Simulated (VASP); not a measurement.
# Rb4Te2O5 (a cell with a defect) in VASP: further runs, part 2 of 2

VASP 6.6.1.

## Step 3: Single point, PBE

INCAR reads:

```
SYSTEM = Rb4Te2O5
ALGO = Fast
EDIFF = 1E-7
ENCUT = 520
GGA = PE
ISIF = 2
ISMEAR = -1
LASPH = .True.
LCHARG = .False.
LREAL = .False.
LWAVE = .False.
NBANDS = 50
NELM = 60
PREC = Accurate
SIGMA = 0.05
```

KPOINTS reads:

```
k-points
0
Gamma
  3 3 2
  0 0 0
```

POSCAR reads:

```
Rb4Te2O5
1.0
    0.0000002900      6.4748610000      0.0000000000
    5.6155428600     -3.2374307500      0.0000000000
    0.0000000000      0.0000000000     -7.4840600000
Te Rb O
2 4 5
Direct
    0.3305526171      0.6510991004      0.6802090042
    0.6629174059      0.3225477666      0.3726385144
    0.6654864686      0.3227742806      0.8940266379
    0.3367684961      0.6720388387      0.1681340075
   -0.0010102346     -0.0217815094      0.5268243440
   -0.0055547969     -0.0133292542      0.0274683795
   -0.2487157106      0.6194694189      0.2690760095
    0.1073876363      0.7192629581      0.8016472343
    0.3838313931      0.1317322131      0.2418589643
    0.8790046283      0.2500479081      0.2613731050
    0.6214491059      0.8614666365      0.8067658463
```

Potentials or basis: VASP PAW PBE potentials, release 64 (Te, Rb_sv, O).

Launch:

```sh
$ cat potpaw_PBE.64/Te/POTCAR potpaw_PBE.64/Rb_sv/POTCAR potpaw_PBE.64/O/POTCAR > POTCAR
$ mpirun -np 1 vasp_std > vasp.out
```

OUTCAR:

```text
SYSTEM = Rb4Te2O5
   EDIFF = 1E-7
   ENCUT = 520
   GGA = PE
   ISIF = 2
   ISMEAR = -1
   LASPH = .True.
   LREAL = .False.
   NELM = 60
   PREC = Accurate

 ion  position               nearest neighbor table
   1  0.331  0.651  0.680-  11 1.93   8 1.94   4 3.65   4 3.83   5 3.87   5 3.92   5 3.95   3 4.05
                             3 4.06   3 4.10   6 4.54   6 4.55   6 4.58
   2  0.663  0.323  0.373-   9 1.88  10 1.88   7 1.88   3 3.58   5 3.86   5 3.90   3 3.90   4 3.96
                             5 3.99   4 4.08   4 4.09   6 4.54   6 4.55   6 4.55
   3  0.665  0.323  0.894-   8 2.82  11 2.93   9 3.06  10 3.22   7 3.29   2 3.58  11 3.70   8 3.84
                             6 3.86   6 3.86   6 3.89   2 3.90   1 4.05   1 4.06   1 4.10   4 4.19
   4  0.337  0.672  0.168-   9 2.89  10 2.94   7 2.97  11 3.16   8 3.21   1 3.65  10 3.70   9 3.71
                             7 3.71   6 3.83   1 3.83   6 3.84   2 3.96   6 3.99   2 4.08   2 4.09
   5  0.999  0.978  0.527-   7 2.82   8 2.95  10 3.00  11 3.01   9 3.04   6 3.74   6 3.75   2 3.86
                             1 3.87   2 3.90   1 3.92   1 3.95   2 3.99   4 4.50   4 4.59   3 4.59
   6  0.994  0.987  0.027-  11 2.69   9 2.73   8 2.77   7 2.77  10 2.80   5 3.74   5 3.75   4 3.83
                             4 3.84   3 3.86   3 3.86   3 3.89   4 3.99   2 4.54   1 4.54   1 4.55
   7  0.751  0.619  0.269-   2 1.88   6 2.77   5 2.82   4 2.97   3 3.29   4 3.71
   8  0.107  0.719  0.802-   1 1.94   6 2.77   3 2.82   5 2.95   4 3.21   3 3.84
   9  0.384  0.132  0.242-   2 1.88   6 2.73   4 2.89   5 3.04   3 3.06   4 3.71
  10  0.879  0.250  0.261-   2 1.88   6 2.80   4 2.94   5 3.00   3 3.22   4 3.70
  11  0.621  0.861  0.807-   1 1.93   6 2.69   3 2.93   5 3.01   4 3.16   3 3.70

  LATTYP: Found a base centered orthorhombic cell.
 ALAT       =     6.4748610000
 B/A-ratio  =     1.7345678942
 C/A-ratio  =     1.1558641954

  Lattice vectors:

 A1 = (  -5.6155428600,   3.2374307500,   0.0000000000)
 A2 = (   5.6155431500,   3.2374302500,   0.0000000000)
 A3 = (   0.0000000000,   0.0000000000,  -7.4840600000)

Analysis of symmetry for initial positions (statically):
=====================================================================
 Subroutine PRICEL returns:
 Original cell was already a primitive cell.

 Routine SETGRP: Setting up the symmetry group for a
 base centered orthorhombic supercell.

 Subroutine GETGRP returns: Found  1 space group operations
 (whereof  1 operations were pure point group operations)
 out of a pool of  8 trial point group operations.

The static configuration has the point symmetry C_1 .

Analysis of symmetry for dynamics (positions and initial velocities):
=====================================================================
 Subroutine PRICEL returns:
 Original cell was already a primitive cell.

 Routine SETGRP: Setting up the symmetry group for a
 base centered orthorhombic supercell.

 Subroutine GETGRP returns: Found  1 space group operations
 (whereof  1 operations were pure point group operations)
 out of a pool of  8 trial point group operations.

The dynamic configuration has the point symmetry C_1 .

 Subroutine INISYM returns: Found  1 space group operations
 (whereof  1 operations are pure point group operations),
 and found     1 'primitive' translations

----------------------------------------------------------------------------------------

                                     Primitive cell

  volume of cell :     272.1194

[... 79 lines left out ...]
   NGX,Y,Z   is equivalent  to a cutoff of  12.32, 12.31, 12.44 a.u.
   NGXF,Y,Z  is equivalent  to a cutoff of  24.65, 24.62, 24.88 a.u.
 SYSTEM =  Rb4Te2O5
   PREC   = accura    normal or accurate (medium, high low for compatibility)
   ISTART =      0    job   : 0-new  1-cont  2-samecut
   ICHARG =      2    charge: 1-file 2-atom 10-const
   ISPIN  =      1    spin polarized calculation?
   LNONCOLLINEAR =      F non collinear calculations
   LSORBIT =      F    spin-orbit coupling
   LASPH  =      T    aspherical Exc in radial PAW
   ENCUT  =  520.0 eV  38.22 Ry    6.18 a.u.  12.04 12.05 13.92*2*pi/ulx,y,z
   NELM   =     60;   NELMIN=  2; NELMDL= -5     # of ELM steps
   EDIFF  = 0.1E-06   stopping-criterion for ELM
   LREAL  =      F    real-space projection
   EDIFFG = 0.1E-05   stopping-criterion for IOM
   NSW    =      0    number of steps for IOM
   IBRION =     -1    ionic relax: 0-MD 1-quasi-New 2-CG
   NFREE  =      0    steps in history (QN), initial steepest desc. (CG)
   ISIF   =      2    stress and relaxation
   ISYM   =      2    0-nonsym 1-usesym 2-fastsym
   POTIM  = 0.5000    time-step for ionic-motion
   TEBEG  =    0.0;   TEEND  =   0.0 temperature during run
   PSTRESS=    0.0 pullay stress
   NELECT =      78.0000    total number of electrons
   NUPDOWN=      -1.0000    fix difference up-down
   EMIN   =  10.00;   EMAX   =-10.00  energy-range for DOS
   EFERMI =   0.00;   METHOD = LEGACY
   ISMEAR =    -1;   SIGMA  =   0.05  broadening in eV -4-tet -1-fermi 0-gaus
   EFERMI_NEDOS =   21; number of points for ismear=-14 and -15
   IALGO  =     68    algorithm
   IMIX   =      4    mixing-type and parameters
     AMIX     =   0.40;   BMIX     =  1.00
     AMIX_MAG =   1.60;   BMIX_MAG =  1.00
  volume/ion in A,a.u.               =      24.74       166.94
  Fermi-wavevector in a.u.,A,eV,Ry     =   1.079410  2.039790 15.852509  1.165127
  Thomas-Fermi vector in A             =   2.215375
   LORBIT       =      0    0 simple, 1 ext, 2 COOP (PROOUT), +10 PAW based schemes
   GGA     = PE    functional components
   LHFCALC =     F    Hartree Fock is set to
   AEXX    =    0.0000 exact exchange contribution
   IVDW    =     0    specifies the selected vdW correction
   LEPSILON=     F    determine dielectric tensor
   LRPA    =     F    only Hartree local field effects (RPA)
 non-spin polarized calculation
 RMM-DIIS sequential band-by-band and
  energy-cutoff  :      520.00
  volume of cell :      272.12
 maximum number of plane-waves:      7370
   NGX = 25   NGY = 25   NGZ = 27

 number of electron      77.9999998 magnetization

 Free energy of the ion-electron system (eV)
  ---------------------------------------------------
  ext. energy  EPLUGINS =         0.00000000
  ---------------------------------------------------
  free energy    TOTEN  =       -49.72471762 eV

  energy without entropy =      -49.72471757  energy(sigma->0) =      -49.72471760

 E-fermi :   3.0426     XC(G=0):  -8.2521

 val. band max:        2.1629662368   @ k =   0.0000   0.3333   0.5000
 cond. band min:       3.9010938658   @ k =   0.3333   0.3333   0.0000
 fundamental gap:      1.7381276290
 Fermi energy:         3.0426436407

 k-point     1 :       0.0000    0.0000    0.0000
  band No.  band energies     occupation
      1     -24.6748      2.00000
      2     -24.3797      2.00000
      3     -24.3443      2.00000
      4     -24.0940      2.00000
      5     -17.4513      2.00000
      6     -16.2013      2.00000
[... 519 lines left out ...]
     49       7.8966      0.00000
     50       8.0379      0.00000

------------------------ aborting loop because EDIFF is reached ----------------------------------------

  FORCE on cell =-STRESS in cart. coord.  units (eV):
  Direction    XX          YY          ZZ          XY          YZ          ZX
  --------------------------------------------------------------------------------------
  -------------------------------------------------------------------------------------
  Total        1.7978514      2.8575174      1.9790797      0.4398543     -0.1976197     -0.8177964
  in kB       10.5853424     16.8244161     11.6523736      2.5897624     -1.1635401     -4.8150000
  external PRESSURE =      13.0207107 kB  Pullay stress =       0.0000000 kB

 VOLUME and BASIS-vectors are now :
 -----------------------------------------------------------------------------
  energy-cutoff  :      520.00
  volume of cell :      272.12
      direct lattice vectors                 reciprocal lattice vectors
     0.000000290  6.474861000  0.000000000     0.089038591  0.154443466  0.000000000
     5.615542860 -3.237430750  0.000000000     0.178077169 -0.000000008  0.000000000
     0.000000000  0.000000000 -7.484060000     0.000000000  0.000000000 -0.133617315

 POSITION                                       TOTAL-FORCE (eV/Angst)
 -----------------------------------------------------------------------------------
      3.65628      0.03239     -5.09072        -0.038969      0.009740      0.044839
      1.81128      3.24807     -2.78885        -0.001387     -0.007367     -0.129738
      1.81255      3.26397     -6.69095         0.001029     -0.003884      0.000499
      3.77386      0.00485     -1.25833        -0.000941      0.000483      0.002437
      5.49323      3.30141     -3.94278         0.004278      0.001650     -0.004045
      5.54069      3.24462     -0.20558         0.005062      0.003826      0.002543
      3.47866      2.85897     -2.01378         0.046317     -0.013112      0.032324
      4.03905     -1.63324     -5.99958         0.008591     -0.022377     -0.016259
      0.73975      2.05878     -1.81009        -0.033174     -0.042946      0.042146
      1.40415      4.88192     -1.95613        -0.013084      0.061117      0.039973
      4.83760      1.23486     -6.03788         0.022277      0.012872     -0.014719
 -----------------------------------------------------------------------------------
    total drift:                               -0.000209     -0.000569     -0.001118

  FREE ENERGIE OF THE ION-ELECTRON SYSTEM (eV)
  ---------------------------------------------------
  free  energy   TOTEN  =       -49.7247176184 eV

  energy  without entropy=      -49.7247175733  energy(sigma->0) =      -49.72471760
```

It took 9.8 min on 1 thread of Intel Xeon Platinum 8375C at 2.90GHz (Ice Lake), shared host; peak memory 0.39 GiB.

Results:

| Property | Result |
| --- | --- |
| Free energy | -49.7247 eV |
| Pressure | 1.3 GPa |
| Largest force | 0.130 eV/Å |
| Band gap on the k mesh | 1.74 eV, indirect (least direct gap 1.77 eV) |

Forces on the atoms (eV/Å):
```
Te  -0.039  0.010  0.045
Te  -0.001 -0.007 -0.130
Rb   0.001 -0.004  0.000
Rb  -0.001  0.000  0.002
Rb   0.004  0.002 -0.004
Rb   0.005  0.004  0.003
O    0.046 -0.013  0.032
O    0.009 -0.022 -0.016
O   -0.033 -0.043  0.042
O   -0.013  0.061  0.040
O    0.022  0.013 -0.015
```

Stress tensor (GPa, compression positive):
```
 1.06  0.26 -0.48
 0.26  1.68 -0.12
-0.48 -0.12  1.17
```

Levels at points of the mesh, in eV from the valence-band top:
| k point | band 36 | band 37 | band 38 | band 39 | band 40 | band 41 | band 42 | band 43 |
| --- | --- | --- | --- | --- | --- | --- | --- | --- |
| (0.00, 0.00, 0.00) | -2.13 | -2.10 | -1.93 | -0.07 | 1.81 | 2.11 | 3.05 | 3.25 |
| (0.00, 0.00, 0.50) | -2.12 | -1.99 | -1.92 | -0.07 | 1.82 | 2.02 | 2.82 | 3.18 |

Caveat: spin-orbit coupling is left out, which moves the levels of the heavy elements.
